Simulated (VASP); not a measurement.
# SrMg (P4/mmm) in VASP: notebook

Runs on SrMg. Level: PBEsol. Tasks: single point.

Program: VASP 6.6.1. These are calculated values, not measurements. Logs are shortened: lines on timing, memory, paths and dates and some standing lists are left out, and cuts for length are marked.

## 1. The cell of the first run

Symmetry: P4/mmm, No. 123, tetragonal system. The conventional cell has a = 4.237 Å, b = 4.237 Å, c = 3.305 Å, α = 90.00°, β = 90.00°, γ = 90.00°. Within 4.3 Å of Sr (site symmetry 4/mmm) lie 6 Sr at 3.30 to 4.24 Å and 8 Mg at 3.42 Å. Within 4.3 Å of Mg (site symmetry 4/mmm) lie 6 Mg at 3.30 to 4.24 Å and 8 Sr at 3.42 Å.

## 2. Single point, PBEsol

Input file INCAR:

```
SYSTEM = SrMg
  PREC = Accurate
  ENCUT = 520
  EDIFF = 1E-6
  ISMEAR = 0
  SIGMA = 0.15
  LREAL = .FALSE.
  LASPH = .TRUE.
  NELM = 60
  ALGO = Fast
  ISIF = 2
  LWAVE = .FALSE.
  LCHARG = .FALSE.
  GGA = PS
  NBANDS = 13
```

Input file KPOINTS:

```
regular mesh
0
G
  14 14 14
  0 0 0
```

Input file POSCAR:

```
SrMg
1.0
    4.2367522893      0.0000000000      0.0000000000
    0.0000000000      4.2367522893      0.0000000000
    0.0000000000      0.0000000000      3.3046667857
Sr Mg
1 1
Direct
    0.5000000000      0.5000000000      0.5000000000
    0.0000000000      0.0000000000      0.0000000000
```

Potentials or basis: VASP PAW PBE potentials, release 64 (Sr_sv, Mg).

Launch:

```
$ cat potpaw_PBE.64/Sr_sv/POTCAR potpaw_PBE.64/Mg/POTCAR > POTCAR
$ mpirun -np 1 vasp_std > vasp.out
```

OUTCAR:

```text
SYSTEM = SrMg
   PREC = Accurate
   ENCUT = 520
   EDIFF = 1E-6
   ISMEAR = 0
   LREAL = .FALSE.
   LASPH = .TRUE.
   NELM = 60
   ISIF = 2
   GGA = PS

 ion  position               nearest neighbor table
   1  0.500  0.500  0.500-   2 3.42   2 3.42   2 3.42   2 3.42   2 3.42   2 3.42   2 3.42   2 3.42

   2  0.000  0.000  0.000-   1 3.42   1 3.42   1 3.42   1 3.42   1 3.42   1 3.42   1 3.42   1 3.42

  LATTYP: Found a simple tetragonal cell.
 ALAT       =     4.2367522893
 C/A-ratio  =     0.7800000000

  Lattice vectors:

 A1 = (   4.2367522893,   0.0000000000,   0.0000000000)
 A2 = (   0.0000000000,   4.2367522893,   0.0000000000)
 A3 = (   0.0000000000,   0.0000000000,   3.3046667857)

Analysis of symmetry for initial positions (statically):
=====================================================================
 Subroutine PRICEL returns:
 Original cell was already a primitive cell.

 Routine SETGRP: Setting up the symmetry group for a
 simple tetragonal supercell.

 Subroutine GETGRP returns: Found 16 space group operations
 (whereof 16 operations were pure point group operations)
 out of a pool of 16 trial point group operations.

The static configuration has the point symmetry D_4h.

Analysis of symmetry for dynamics (positions and initial velocities):
=====================================================================
 Subroutine PRICEL returns:
 Original cell was already a primitive cell.

 Routine SETGRP: Setting up the symmetry group for a
 simple tetragonal supercell.

 Subroutine GETGRP returns: Found 16 space group operations
 (whereof 16 operations were pure point group operations)
 out of a pool of 16 trial point group operations.

The dynamic configuration has the point symmetry D_4h.

 Subroutine INISYM returns: Found 16 space group operations
 (whereof 16 operations are pure point group operations),
 and found     1 'primitive' translations

----------------------------------------------------------------------------------------

                                     Primitive cell

  volume of cell :      59.3190

  direct lattice vectors                    reciprocal lattice vectors
     4.236752289  0.000000000  0.000000000     0.236029848  0.000000000  0.000000000
     0.000000000  4.236752289  0.000000000     0.000000000  0.236029848  0.000000000
     0.000000000  0.000000000  3.304666786     0.000000000  0.000000000  0.302602370

  length of vectors
     4.236752289  4.236752289  3.304666786     0.236029848  0.236029848  0.302602370

  position of ions in fractional coordinates (direct lattice)
     0.500000000  0.500000000  0.500000000
     0.000000000  0.000000000  0.000000000

  ion indices of the primitive-cell ions
   primitive index   ion index
                 1           1
                 2           2

----------------------------------------------------------------------------------------

 KPOINTS: regular mesh

Automatic generation of k-mesh.
 Grid dimensions read from file:
 generate k-points for:   14   14   14

 Generating k-lattice:

  Cartesian coordinates                     Fractional coordinates (reciprocal lattice)
     0.016859275  0.000000000  0.000000000     0.071428571  0.000000000  0.000000000
     0.000000000  0.016859275  0.000000000     0.000000000  0.071428571  0.000000000
     0.000000000  0.000000000  0.021614455     0.000000000  0.000000000  0.071428571

  Length of vectors
     0.016859275  0.016859275  0.021614455

  Shift w.r.t. Gamma in fractional coordinates (k-lattice)
     0.000000000  0.000000000  0.000000000

 Subroutine IBZKPT returns following result:
 ===========================================

 Found    288 irreducible k-points:

 Following reciprocal coordinates:
            Coordinates               Weight
  0.000000  0.000000  0.000000      1.000000
  0.071429  0.000000  0.000000      4.000000
  0.142857  0.000000  0.000000      4.000000
  0.214286  0.000000  0.000000      4.000000
  0.285714  0.000000  0.000000      4.000000
  0.357143  0.000000  0.000000      4.000000
[... 16 lines left out ...]
  0.285714  0.214286  0.000000      8.000000
  0.357143  0.214286  0.000000      8.000000
 [... further k-points ...]
   k-points           NKPTS =    288   k-points in BZ     NKDIM =    288   number of bands    NBANDS=     13
   number of dos      NEDOS =    301   number of ions     NIONS =      2
   total plane-waves  NPLWV =  28672
   dimension x,y,z NGX =    32 NGY =   32 NGZ =   28
   dimension x,y,z NGXF=    64 NGYF=   64 NGZF=   56
   ions per type =               1   1
   NGX,Y,Z   is equivalent  to a cutoff of  12.56, 12.56, 14.09 a.u.
   NGXF,Y,Z  is equivalent  to a cutoff of  25.11, 25.11, 28.17 a.u.
 SYSTEM =  SrMg
   PREC   = accura    normal or accurate (medium, high low for compatibility)
   ISTART =      0    job   : 0-new  1-cont  2-samecut
   ICHARG =      2    charge: 1-file 2-atom 10-const
   ISPIN  =      1    spin polarized calculation?
   LNONCOLLINEAR =      F non collinear calculations
   LSORBIT =      F    spin-orbit coupling
   LASPH  =      T    aspherical Exc in radial PAW
   ENCUT  =  520.0 eV  38.22 Ry    6.18 a.u.   7.88  7.88  6.14*2*pi/ulx,y,z
   NELM   =     60;   NELMIN=  2; NELMDL= -5     # of ELM steps
   EDIFF  = 0.1E-05   stopping-criterion for ELM
   LREAL  =      F    real-space projection
   EDIFFG = 0.1E-04   stopping-criterion for IOM
   NSW    =      0    number of steps for IOM
   IBRION =     -1    ionic relax: 0-MD 1-quasi-New 2-CG
   NFREE  =      0    steps in history (QN), initial steepest desc. (CG)
   ISIF   =      2    stress and relaxation
   ISYM   =      2    0-nonsym 1-usesym 2-fastsym
   POTIM  = 0.5000    time-step for ionic-motion
   TEBEG  =    0.0;   TEEND  =   0.0 temperature during run
   PSTRESS=    0.0 pullay stress
   NELECT =      12.0000    total number of electrons
   NUPDOWN=      -1.0000    fix difference up-down
   EMIN   =  10.00;   EMAX   =-10.00  energy-range for DOS
   EFERMI =   0.00;   METHOD = LEGACY
   ISMEAR =     0;   SIGMA  =   0.15  broadening in eV -4-tet -1-fermi 0-gaus
   EFERMI_NEDOS =   21; number of points for ismear=-14 and -15
   IALGO  =     68    algorithm
   IMIX   =      4    mixing-type and parameters
     AMIX     =   0.40;   BMIX     =  1.00
     AMIX_MAG =   1.60;   BMIX_MAG =  1.00
  volume/ion in A,a.u.               =      29.66       200.15
  Fermi-wavevector in a.u.,A,eV,Ry     =   0.961031  1.816085 12.566071  0.923580
  Thomas-Fermi vector in A             =   2.090367
   LORBIT       =      0    0 simple, 1 ext, 2 COOP (PROOUT), +10 PAW based schemes
   GGA     = PS    functional components
   LHFCALC =     F    Hartree Fock is set to
   AEXX    =    0.0000 exact exchange contribution
   IVDW    =     0    specifies the selected vdW correction
   LEPSILON=     F    determine dielectric tensor
   LRPA    =     F    only Hartree local field effects (RPA)
 non-spin polarized calculation
 RMM-DIIS sequential band-by-band and
 Gauss-broadening in eV      SIGMA  =   0.15
  energy-cutoff  :      520.00
  volume of cell :       59.32
 maximum number of plane-waves:      1620
 NGX is ok and might be reduce to    32
   NGX = 15   NGY = 15   NGZ = 13

 number of electron      12.0000000 magnetization

 Free energy of the ion-electron system (eV)
  ---------------------------------------------------
  ext. energy  EPLUGINS =         0.00000000
  ---------------------------------------------------
  free energy    TOTEN  =        -3.37568696 eV

  energy without entropy =       -3.35637608  energy(sigma->0) =       -3.36603152

 E-fermi :   2.6215     XC(G=0):  -8.7192

 val. band max:        2.6208829523   @ k =   0.2857   0.1429   0.3571
 cond. band min:       2.6378018316   @ k =   0.4286   0.2143   0.5000
 fundamental gap:      0.0169188793
 Fermi energy:         2.6214859872

 k-point     1 :       0.0000    0.0000    0.0000
  band No.  band energies     occupation
      1     -32.9605      2.00000
      2     -14.9459      2.00000
      3     -14.9459      2.00000
      4     -14.6297      2.00000
      5      -2.5691      2.00000
      6       2.9335      0.00326
      7       3.2848      0.00000
      8       5.7992      0.00000
      9       5.7992      0.00000
     10       6.5354      0.00000
     11       8.8144      0.00000
     12       8.8144      0.00000
     13       9.6254      0.00000

 k-point     2 :       0.0714    0.0000    0.0000
  band No.  band energies     occupation
      1     -32.9602      2.00000
      2     -14.9537      2.00000
      3     -14.9452      2.00000
      4     -14.6293      2.00000
      5      -2.5142      2.00000
      6       2.8857      0.01275
      7       3.2715      0.00000
      8       5.5256      0.00000
      9       5.7730      0.00000
     10       6.8459      0.00000
     11       8.7012      0.00000
     12       8.8236      0.00000
     13       9.7162      0.00000

 k-point     3 :       0.1429    0.0000    0.0000
  band No.  band energies     occupation
      1     -32.9593      2.00000
      2     -14.9756      2.00000
      3     -14.9432      2.00000
      4     -14.6283      2.00000
      5      -2.3516      2.00000
      6       2.6617      0.70428
      7       3.3018      0.00000
      8       5.1011      0.00000
      9       5.7690      0.00000
     10       7.3780      0.00000
     11       8.4435      0.00000
     12       8.8494      0.00000
     13       9.8104      0.00000
[... 305 lines left out ...]
 k-point    23 :       0.2857    0.2143    0.0000
  band No.  band energies     occupation
      1     -32.9542      2.00000
      2     -15.0334      2.00000
      3     -14.9952      2.00000
      4     -14.6219      2.00000
      5      -1.3442      2.00000
      6       1.8845      2.00000
      7       2.7065      0.42290
      8       4.0454      0.00000
      9       7.3235      0.00000
     10       7.9107      0.00000
     11       7.9934      0.00000
     12       8.4109      0.00000
     13       9.6891      0.00000

 k-point    24 :       0.3571    0.2143    0.0000
  band No.  band energies     occupation
      1     -32.9530      2.00000
      2     -15.0630      2.00000
      3     -14.9915      2.00000
      4     -14.6203      2.00000
      5      -0.9786      2.00000
      6       1.3265      2.00000
      7       2.9022      0.00812
      8       3.9219      0.00000
      9       7.4940      0.00000
     10       7.8234      0.00000
     11       8.2077      0.00000
     12       8.4500      0.00000
     13       9.3861      0.00000

 [... further k-points ...]

------------------------ aborting loop because EDIFF is reached ----------------------------------------

  FORCE on cell =-STRESS in cart. coord.  units (eV):
  Direction    XX          YY          ZZ          XY          YZ          ZX
  --------------------------------------------------------------------------------------
  -------------------------------------------------------------------------------------
  Total        1.0268864      1.0268864      3.3995617      0.0000000     -0.0000000      0.0000000
  in kB       27.7357034     27.7357034     91.8205084      0.0000000     -0.0000000      0.0000000
  external PRESSURE =      49.0973051 kB  Pullay stress =       0.0000000 kB

 VOLUME and BASIS-vectors are now :
 -----------------------------------------------------------------------------
  energy-cutoff  :      520.00
  volume of cell :       59.32
      direct lattice vectors                 reciprocal lattice vectors
     4.236752289  0.000000000  0.000000000     0.236029848  0.000000000  0.000000000
     0.000000000  4.236752289  0.000000000     0.000000000  0.236029848  0.000000000
     0.000000000  0.000000000  3.304666786     0.000000000  0.000000000  0.302602370

 POSITION                                       TOTAL-FORCE (eV/Angst)
 -----------------------------------------------------------------------------------
      2.11838      2.11838      1.65233         0.000000      0.000000      0.000000
      0.00000      0.00000      0.00000         0.000000      0.000000      0.000000
 -----------------------------------------------------------------------------------
    total drift:                                0.000000     -0.000000     -0.000000

  FREE ENERGIE OF THE ION-ELECTRON SYSTEM (eV)
  ---------------------------------------------------
  free  energy   TOTEN  =        -3.3756869632 eV

  energy  without entropy=       -3.3563760824  energy(sigma->0) =       -3.36603152
```

Run time: 72 s. Hardware: 1 thread of Intel Xeon 6975P-C (Granite Rapids), shared host; peak memory 0.37 GiB.

Results:

```yaml
Free_energy: -3.3757 eV
Pressure: 4.9 GPa
Band_gap_on_the_k_mesh: zero (band 6 reaches 3.65 eV, above the bottom of band 7 at 1.88 eV)
```

Caveat: the PAW data sets were made with another functional, which shifts forces and pressure a little.

(Continued in part 2 of 2.)
